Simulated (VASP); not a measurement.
# Gap, carriers and strain in NiS2, part 5 of 9

Aim: the gap of NiS2, the masses at its band edges and their response to strain. The start is a computed cell from the Materials Project.

VASP 6.6.1, plane waves and PAW; the level of theory is named at each step.

Still holding for the runs below: This run has no spin polarisation, although Ni can carry a moment.

So far, least gap on mesh and path (eV): step 3 (bands on a dense mesh, PBEsol) 0.178; step 4 (bands with spin-orbit coupling, PBEsol, spin-orbit coupling) 0.241; step 6 (bands on the mesh of the strain series, PBEsol) 0.238; step 8 (bands of the strained cell, strain hydrostatic -0.5 %, PBEsol) 0.220.

## Step 10: Bands of the strained cell, strain hydrostatic 0.5 %

Level of this step: PBEsol, no spin polarisation; plane waves and PAW (Ni, S) (VASP).

INCAR

```
SYSTEM = NiS2
PREC = Accurate
ENCUT = 400
EDIFF = 1E-06
NELM = 100
ISMEAR = 0
SIGMA = 0.02
LREAL = .FALSE.
ALGO = Normal
GGA = PS
NBANDS = 24
LORBIT = 11
LWAVE = .FALSE.
LCHARG = .FALSE.
KPAR = 4
ISIF = 2
```

POSCAR

```
NiS2
1.0
    1.6650194780      0.9612994443      6.1765491000
   -1.6650194780      0.9612994443      6.1765491000
    0.0000000000     -1.9225988876      6.1765491000
Ni S
1 2
Direct
    0.0000000000      0.0000000000      0.0000000000
    0.6050710239      0.6050710239      0.6050710239
    0.3949289761      0.3949289761      0.3949289761
```

KPOINTS

```
Automatic mesh
0
Gamma
10 10 10
0 0 0
```

KPOINTS_OPT

```
Line mode
16
Line-mode
Reciprocal
  0.00000000   0.00000000   0.00000000 GAMMA
  0.50000000   0.00000000   0.00000000 L

  0.50000000   0.00000000   0.00000000 L
  0.50000000   0.18281525  -0.18281525 B1

  0.81718475   0.50000000   0.18281525 B
  0.50000000   0.50000000   0.50000000 Z

  0.50000000   0.50000000   0.50000000 Z
  0.00000000   0.00000000   0.00000000 GAMMA

  0.00000000   0.00000000   0.00000000 GAMMA
  0.34140762   0.00000000  -0.34140762 X

  0.65859238   0.34140762   0.00000000 Q
  0.50000000   0.50000000   0.00000000 F

  0.50000000   0.50000000   0.00000000 F
  0.65859238   0.65859238   0.18281525 P1

  0.65859238   0.65859238   0.18281525 P1
  0.50000000   0.50000000   0.50000000 Z

  0.50000000   0.00000000   0.00000000 L
  0.81718475   0.34140762   0.34140762 P
```

PAW data sets: Ni and S (PBE family, release 64).

Launch:

```
$ mpirun -np 4 vasp_std
```

What it wrote:

```text
[... set-up lines as in an earlier step ...]
 entering main loop
       N       E                     dE             d eps       ncg     rms          rms(c)
DAV:   1     0.121089763915E+03    0.12109E+03   -0.79230E+03  5584   0.729E+02
DAV:   2    -0.776851262738E+01   -0.12886E+03   -0.11855E+03  6400   0.193E+02
DAV:   3    -0.187366970082E+02   -0.10968E+02   -0.10828E+02  7016   0.618E+01
DAV:   4    -0.189496683868E+02   -0.21297E+00   -0.21281E+00  6640   0.907E+00
[...]
DAV:  14    -0.157174952072E+02   -0.12153E-04   -0.10119E-04  7376   0.750E-02    0.987E-03
DAV:  15    -0.157174969437E+02   -0.17365E-05   -0.66103E-06  7080   0.167E-02    0.594E-03
DAV:  16    -0.157174972461E+02   -0.30242E-06   -0.49281E-07  5616   0.436E-03
   1 F= -.15717497E+02 E0= -.15717497E+02  d E =-.263256E-12
 Start KPOINTS_OPT (optional k-point list driver)
k-point batch [1-116\144]
       N       E                     dE             ncg
DAV:   1     0.135358832716E+05   -0.45038E+05     5576
DAV:   2    -0.121701268922E+04   -0.14753E+05     6400
DAV:   3    -0.247084890091E+04   -0.12538E+04     6976
DAV:   4    -0.249526211229E+04   -0.24413E+02     6800
DAV:   5    -0.249596880238E+04   -0.70669E+00     7584
DAV:   6    -0.249599855684E+04   -0.29754E-01     7696
DAV:   7    -0.249599913174E+04   -0.57490E-03     7760
DAV:   8    -0.249599913707E+04   -0.53283E-05     5144
DAV:   9    -0.249599913732E+04   -0.25527E-06     5048
k-point batch [117-144\144]
       N       E                     dE             ncg
DAV:   1     0.476086957396E+05   -0.12150E+05     1360
DAV:   2     0.440729305076E+05   -0.35358E+04     1512
DAV:   3     0.437713687210E+05   -0.30156E+03     1752
DAV:   4     0.437655679017E+05   -0.58008E+01     1616
DAV:   5     0.437654079065E+05   -0.16000E+00     1792
DAV:   6     0.437654002888E+05   -0.76177E-02     1792
DAV:   7     0.437654000363E+05   -0.25248E-03     1944
DAV:   8     0.437654000339E+05   -0.23823E-05     1248
DAV:   9     0.437654000338E+05   -0.15174E-06     1256
```

Run time: 56 s. Hardware: 4 MPI ranks of Intel Xeon 6975P-C (Granite Rapids), shared host; peak memory 1.5 GiB; 3.7 min of CPU time.

OUTCAR, selected parts (step 10):

```text
  Total       -0.5550870     -0.5550870     -0.1643527      0.0000000     -0.0000000      0.0000000
  in kB      -14.9932732    -14.9932732     -4.4392769      0.0000000     -0.0000000      0.0000000
  external PRESSURE =     -11.4752745 kB  Pullay stress =       0.0000000 kB

 POSITION                                       TOTAL-FORCE (eV/Angst)
 -----------------------------------------------------------------------------------
      0.00000      0.00000      0.00000        -0.000000      0.000000     -0.000000
      0.00000      0.00000     11.21175         0.000000      0.000000      0.000493
      0.00000      0.00000      7.31789         0.000000     -0.000000     -0.000493
 -----------------------------------------------------------------------------------
    total drift:                               -0.000000     -0.000000     -0.000000

  FREE ENERGIE OF THE ION-ELECTRON SYSTEM (eV)
  ---------------------------------------------------
  free  energy   TOTEN  =       -15.7174972461 eV

  energy  without entropy=      -15.7174972461  energy(sigma->0) =      -15.71749725

[... 2 parts as in an earlier step ...]

[... 1 further part left out ...]
[key lines of the parts left out:]
E-fermi :   4.2144
```

The run ends at a pressure of -1.15 GPa, with forces up to 4.9e-4 eV/Å.

## Step 11: Strained cell, atoms relaxed, strain along x -0.5 %

INCAR, as its differences from that of step 10:

```diff
@@ -10,3 +10,3 @@
 GGA = PS
-NBANDS = 24
+NBANDS = 17
 LORBIT = 11
@@ -15,2 +15,5 @@
 KPAR = 4
+IBRION = 2
+NSW = 30
 ISIF = 2
+EDIFFG = -0.003
```

POSCAR

```
NiS2
1.0
    1.6484521200      0.9565168600      6.1458200000
   -1.6484521200      0.9565168600      6.1458200000
    0.0000000000     -1.9130337190      6.1458200000
Ni S
1 2
Direct
    0.0000000000      0.0000000000      0.0000000000
    0.6043289796      0.6043289796      0.6043289796
    0.3956710204      0.3956710204      0.3956710204
```

KPOINTS is that of step 10.

Launch:

```
$ mpirun -np 4 vasp_std
```

What it wrote:

```text
[... set-up lines as in an earlier step ...]
 entering main loop
       N       E                     dE             d eps       ncg     rms          rms(c)
DAV:   1     0.117302929594E+03    0.11730E+03   -0.84992E+03  9652   0.103E+03
DAV:   2    -0.806135403104E+01   -0.12536E+03   -0.11956E+03 10586   0.236E+02
DAV:   3    -0.187242077060E+02   -0.10663E+02   -0.10516E+02 12390   0.769E+01
DAV:   4    -0.189392895965E+02   -0.21508E+00   -0.21475E+00 12796   0.118E+01
[...]
DAV:  14    -0.157211490494E+02   -0.81837E-05   -0.15968E-04 12903   0.132E-01    0.163E-02
DAV:  15    -0.157211503047E+02   -0.12553E-05   -0.10594E-05 12773   0.345E-02    0.774E-03
DAV:  16    -0.157211503139E+02   -0.91991E-08   -0.11313E-06  9147   0.157E-02
   1 F= -.15721150E+02 E0= -.15721150E+02  d E =-.157212E+02
[... from here on, the cycles between the ionic steps are left out ...]
   2 F= -.15721342E+02 E0= -.15721342E+02  d E =-.191780E-03
   3 F= -.15721385E+02 E0= -.15721385E+02  d E =-.234912E-03
   4 F= -.15721385E+02 E0= -.15721385E+02  d E =-.234807E-03
   5 F= -.15721389E+02 E0= -.15721389E+02  d E =-.417705E-05
   6 F= -.15721391E+02 E0= -.15721391E+02  d E =-.538837E-05
[...]
reached required accuracy - stopping structural energy minimisation
```

Wall time 2.1 min (4 MPI ranks); peak memory 1.6 GiB; 8.4 min of CPU time.

OUTCAR, selected parts (step 11):

```text
  Total        0.0735635     -0.1127323     -0.1096486      0.0000000     -0.0002718      0.0000000
  in kB        2.0270903     -3.1064106     -3.0214362      0.0000000     -0.0074905      0.0000000
  external PRESSURE =      -1.3669188 kB  Pullay stress =       0.0000000 kB

 POSITION                                       TOTAL-FORCE (eV/Angst)
 -----------------------------------------------------------------------------------
      0.00000     -1.91303      6.14582         0.000000      0.000000      0.000000
      0.00000      0.00287     11.13852         0.000000     -0.000396      0.000586
      0.00000     -0.00287      7.29894         0.000000      0.000396     -0.000586
 -----------------------------------------------------------------------------------
    total drift:                               -0.000000     -0.000000      0.000000

  FREE ENERGIE OF THE ION-ELECTRON SYSTEM (eV)
  ---------------------------------------------------
  free  energy   TOTEN  =       -15.7213905088 eV

  energy  without entropy=      -15.7213905088  energy(sigma->0) =      -15.72139051

[... 1 part as in an earlier step ...]

[... 3 further parts left out ...]
[key lines of the parts left out:]
E-fermi :   4.3466
```

The run keeps the 4 symmetry operations of its start, so it cannot find a distortion of lower symmetry.

Hardly anything moved in the relaxation; the energy changed by under 0.2 meV an atom.

## Step 12: Bands of the strained cell, strain along x -0.5 %

INCAR, as its differences from that of step 11:

```diff
@@ -10,3 +10,3 @@
 GGA = PS
-NBANDS = 17
+NBANDS = 24
 LORBIT = 11
@@ -15,5 +15,2 @@
 KPAR = 4
-IBRION = 2
-NSW = 30
 ISIF = 2
-EDIFFG = -0.003
```

POSCAR

```
NiS2
1.0
    1.6484521200      0.9565168600      6.1458200000
   -1.6484521200      0.9565168600      6.1458200000
    0.0000000000     -1.9130337190      6.1458200000
Ni S
1 2
Direct
    0.0000000000      0.0000000000      0.0000000000
    0.6046240791      0.6046240791      0.6031255076
    0.3953759209      0.3953759209      0.3968744924
```

KPOINTS is that of step 11.

KPOINTS_OPT

```
Line mode
16
Line-mode
Reciprocal
  0.00000000   0.00000000   0.00000000 GAMMA
 -0.50000000  -0.50000000   0.00000000 Y

 -0.50000000  -0.50000000   0.00000000 Y
 -0.34140762  -0.34140762   0.18281525 F

 -0.34140762  -0.34140762   0.18281525 F
  0.00000000   0.00000000   0.50000000 L

  0.00000000   0.00000000   0.50000000 L
 -0.18348541   0.18348541   0.50000000 I

  0.18348541   0.81651459   0.50000000 I1
  0.50000000   0.50000000   0.50000000 Z

  0.50000000   0.50000000   0.50000000 Z
  0.34140762   0.34140762   0.81718475 F1

 -0.50000000  -0.50000000   0.00000000 Y
 -0.65950417  -0.34049583   0.00000000 X1

 -0.34049583   0.34049583   0.00000000 X
  0.00000000   0.00000000   0.00000000 GAMMA

  0.00000000   0.00000000   0.00000000 GAMMA
 -0.50000000   0.00000000   0.00000000 N

  0.00000000   0.50000000   0.50000000 M
  0.00000000   0.00000000   0.00000000 GAMMA
```

Launch:

```
$ mpirun -np 4 vasp_std
```

What it wrote:

```text
[... set-up lines as in an earlier step ...]
 entering main loop
       N       E                     dE             d eps       ncg     rms          rms(c)
DAV:   1     0.118849767898E+03    0.11885E+03   -0.79327E+03 13616   0.729E+02
DAV:   2    -0.805194109617E+01   -0.12690E+03   -0.11667E+03 15512   0.193E+02
DAV:   3    -0.187396058656E+02   -0.10688E+02   -0.10554E+02 17136   0.608E+01
DAV:   4    -0.189441940244E+02   -0.20459E+00   -0.20444E+00 16088   0.892E+00
[...]
DAV:  14    -0.157213887522E+02   -0.11657E-04   -0.83312E-05 16496   0.556E-02    0.114E-02
DAV:  15    -0.157213901780E+02   -0.14258E-05   -0.36290E-06 17312   0.109E-02    0.571E-03
DAV:  16    -0.157213904429E+02   -0.26491E-06   -0.30683E-07 13568   0.332E-03
   1 F= -.15721390E+02 E0= -.15721390E+02  d E =-.767916E-19
 Start KPOINTS_OPT (optional k-point list driver)
k-point batch [1-160\160]
       N       E                     dE             ncg
DAV:   1     0.223373608186E+05   -0.67021E+05     7736
DAV:   2     0.215140404252E+04   -0.20186E+05     8720
DAV:   3     0.466768253468E+03   -0.16846E+04     9792
DAV:   4     0.434429565128E+03   -0.32339E+02     9208
DAV:   5     0.433517289985E+03   -0.91228E+00    10504
DAV:   6     0.433478642197E+03   -0.38648E-01    10408
DAV:   7     0.433477982476E+03   -0.65972E-03    10872
DAV:   8     0.433477973862E+03   -0.86137E-05     6928
DAV:   9     0.433477973397E+03   -0.46519E-06     7168
```

Elapsed: 1.8 min, on 4 MPI ranks; peak memory 2.2 GiB.

From OUTCAR (step 12):

```text
  Total        0.0475601     -0.1362456     -0.1368436      0.0000000      0.0012160      0.0000000
  in kB        1.3105493     -3.7543346     -3.7708118      0.0000000      0.0335072      0.0000000
  external PRESSURE =      -2.0715324 kB  Pullay stress =       0.0000000 kB

 POSITION                                       TOTAL-FORCE (eV/Angst)
 -----------------------------------------------------------------------------------
      0.00000      0.00000      0.00000         0.000000     -0.000000      0.000000
      0.00000      0.00287     11.13852         0.000000     -0.000282      0.000560
      0.00000     -0.00287      7.29894         0.000000      0.000282     -0.000560
 -----------------------------------------------------------------------------------
    total drift:                               -0.000000      0.000000     -0.000000

  FREE ENERGIE OF THE ION-ELECTRON SYSTEM (eV)
  ---------------------------------------------------
  free  energy   TOTEN  =       -15.7213904429 eV

  energy  without entropy=      -15.7213904429  energy(sigma->0) =      -15.72139044

[... 1 part as in an earlier step ...]

[... 2 further parts left out ...]
[key lines of the parts left out:]
E-fermi :   4.3598
```

Electronic bands along the path, in eV, zero at the valence-band top; v1 is the highest filled band, c1 the lowest empty one:

```tsv
point	v4	v3	v2	v1	c1	c2	c3	c4
Γ	-1.74	-0.37	-0.22	-0.17	1.75	1.75	6.04	6.09
0.53 of the way	-2.31	-1.56	-1.11	-0.66	0.42	1.56	6.01	7.63
Y	-2.45	-2.41	-2.13	-1.95	0.98	1.59	5.34	6.99
0.53 of the way	-2.45	-2.40	-2.13	-1.97	1.00	1.58	5.28	6.88
F	-2.45	-2.36	-2.13	-2.00	1.06	1.57	5.15	6.75
0.47 of the way	-2.44	-2.40	-2.20	-2.08	1.24	1.53	4.90	6.65
L	-2.41	-2.40	-2.33	-2.06	1.32	1.51	4.82	6.51
0.47 of the way	-2.75	-2.44	-1.97	-1.59	0.65	1.18	5.79	8.07
I	-3.21	-2.53	-1.68	-1.66	0.64	0.66	6.78	7.62
jump to I1	-3.21	-2.53	-1.68	-1.66	0.64	0.66	6.78	7.62
0.47 of the way	-2.27	-1.63	-1.39	-0.82	0.71	0.82	6.42	7.34
Z	-1.56	-1.38	-0.18	-0.14	1.70	1.71	5.57	7.73
0.53 of the way	-2.23	-1.37	-1.01	-0.98	0.29	1.54	6.05	6.55
F1	-2.45	-2.36	-2.13	-2.00	1.06	1.57	5.15	6.75
jump to Y	-2.45	-2.41	-2.13	-1.95	0.98	1.59	5.34	6.99
0.53 of the way	-2.69	-2.45	-1.73	-1.70	0.83	0.92	6.76	7.44
X1	-3.25	-2.54	-1.72	-1.63	0.57	0.70	6.66	8.20
jump to X	-3.25	-2.54	-1.72	-1.63	0.57	0.70	6.66	8.20
0.53 of the way	-2.30	-1.54	-1.44	-0.28	0.66	1.07	6.75	8.10
Γ	-1.74	-0.37	-0.22	-0.17	1.75	1.75	6.04	6.09
0.47 of the way	-2.24	-1.41	-0.92	-0.47	0.65	1.51	5.97	7.18
N	-2.42	-2.40	-2.30	-2.05	1.32	1.48	4.79	6.46
jump to M	-2.44	-2.41	-2.12	-1.91	0.98	1.57	5.29	6.95
0.47 of the way	-2.30	-1.56	-1.13	-0.63	0.42	1.54	5.98	7.63
Γ	-1.74	-0.37	-0.22	-0.17	1.75	1.75	6.04	6.09
```

Of the projections kept (Ni, S), the largest for each band there; the rest of the weight can lie on other orbitals:

```tsv
point	v4	v3	v2	v1	c1	c2	c3	c4
Γ	Ni 0.90	S 0.98	S 0.89	S 0.89	S 0.55	S 0.55	Ni 0.57	S 0.78
Y	Ni 0.96	Ni 1.00	Ni 0.93	S 0.89	Ni 0.56	S 0.57	Ni 0.84	S 0.78
F	Ni 0.91	Ni 0.90	Ni 0.86	S 0.67	Ni 0.54	S 0.57	Ni 0.83	Ni 0.62
L	Ni 1.00	Ni 0.96	S 0.88	Ni 0.91	S 0.51	S 0.57	Ni 0.84	Ni 0.51
I	S 0.67	Ni 0.99	Ni 0.85	Ni 0.82	Ni 0.53	S 0.52	Ni 0.81	Ni 0.58
I1	S 0.67	Ni 0.99	Ni 0.85	Ni 0.82	Ni 0.53	S 0.52	Ni 0.81	Ni 0.58
```

On this path the gap is indirect, 0.24 eV, with the valence top between X and Γ and the conduction bottom between X and Γ. The least direct gap is 0.50 eV.

## Step 13: Strained cell, atoms relaxed, strain along x 0.5 %

INCAR, as its differences from that of step 12:

```diff
@@ -10,3 +10,3 @@
 GGA = PS
-NBANDS = 24
+NBANDS = 17
 LORBIT = 11
@@ -15,2 +15,5 @@
 KPAR = 4
+IBRION = 2
+NSW = 30
 ISIF = 2
+EDIFFG = -0.003
```

POSCAR

```
NiS2
1.0
    1.6650194780      0.9565168600      6.1458200000
   -1.6650194780      0.9565168600      6.1458200000
    0.0000000000     -1.9130337190      6.1458200000
Ni S
1 2
Direct
    0.0000000000      0.0000000000      0.0000000000
    0.6043289796      0.6043289796      0.6043289796
    0.3956710204      0.3956710204      0.3956710204
```

KPOINTS is that of step 12.

Launch:

```
$ mpirun -np 4 vasp_std
```

What it wrote:

```text
[... set-up lines as in an earlier step ...]
 entering main loop
       N       E                     dE             d eps       ncg     rms          rms(c)
DAV:   1     0.118744039806E+03    0.11874E+03   -0.85073E+03  9636   0.103E+03
DAV:   2    -0.793665074558E+01   -0.12668E+03   -0.12085E+03 10590   0.237E+02
DAV:   3    -0.187254871875E+02   -0.10789E+02   -0.10619E+02 12153   0.774E+01
DAV:   4    -0.189521385095E+02   -0.22665E+00   -0.22628E+00 12895   0.121E+01
[...]
DAV:  14    -0.157195221855E+02   -0.11302E-04   -0.17378E-04 12883   0.132E-01    0.207E-02
DAV:  15    -0.157195225448E+02   -0.35932E-06   -0.10557E-05 12980   0.367E-02    0.119E-02
DAV:  16    -0.157195220478E+02    0.49696E-06   -0.30283E-06  9577   0.342E-02
   1 F= -.15719522E+02 E0= -.15719522E+02  d E =-.157195E+02
[... from here on, the cycles between the ionic steps are left out ...]
   2 F= -.15719741E+02 E0= -.15719741E+02  d E =-.218945E-03
   3 F= -.15719797E+02 E0= -.15719797E+02  d E =-.274781E-03
   4 F= -.15719797E+02 E0= -.15719797E+02  d E =-.274780E-03
   5 F= -.15719801E+02 E0= -.15719801E+02  d E =-.372448E-05
   6 F= -.15719802E+02 E0= -.15719802E+02  d E =-.476497E-05
[...]
reached required accuracy - stopping structural energy minimisation
```

The job ended after 2.1 min (4 MPI ranks; peak memory 1.6 GiB; 8.3 min of CPU time).

From OUTCAR (step 13):

```text
  Total       -0.4746348     -0.2882930     -0.1546467      0.0000000      0.0016980      0.0000000
  in kB      -12.9487293     -7.8650526     -4.2189868      0.0000000      0.0463247      0.0000000
  external PRESSURE =      -8.3442562 kB  Pullay stress =       0.0000000 kB

 POSITION                                       TOTAL-FORCE (eV/Angst)
 -----------------------------------------------------------------------------------
      0.00000     -0.00000      0.00000         0.000000      0.000000     -0.000000
      0.00000     -0.00271     11.14641         0.000000     -0.000305      0.000343
      0.00000      0.00271      7.29105         0.000000      0.000305     -0.000343
 -----------------------------------------------------------------------------------
    total drift:                               -0.000000      0.000000     -0.000000

  FREE ENERGIE OF THE ION-ELECTRON SYSTEM (eV)
  ---------------------------------------------------
  free  energy   TOTEN  =       -15.7198015932 eV

  energy  without entropy=      -15.7198015932  energy(sigma->0) =      -15.71980159

[... 2 parts as in an earlier step ...]

[... 2 further parts left out ...]
[key lines of the parts left out:]
E-fermi :   4.2828
```

No atom moved by 0.005 Å in the relaxation.

(Continued in part 6 of 9.)

[Lines on the potential files, build, host, timing and source positions are cut from VASP's logs without a mark.]

[Logs are printed without paths, hosts, clocks, repeated set-up lines and the standing remarks that a program may print on its own settings, such as how far it seeks lower states.]

[Hosts, paths, dates, database ids (printed as entryN), source tags and the programs' standing remarks are cut or masked in the printed files.]

[In band tables of VASP the shares of atoms and orbitals are scaled to a sum of 1 inside the atoms' spheres.]
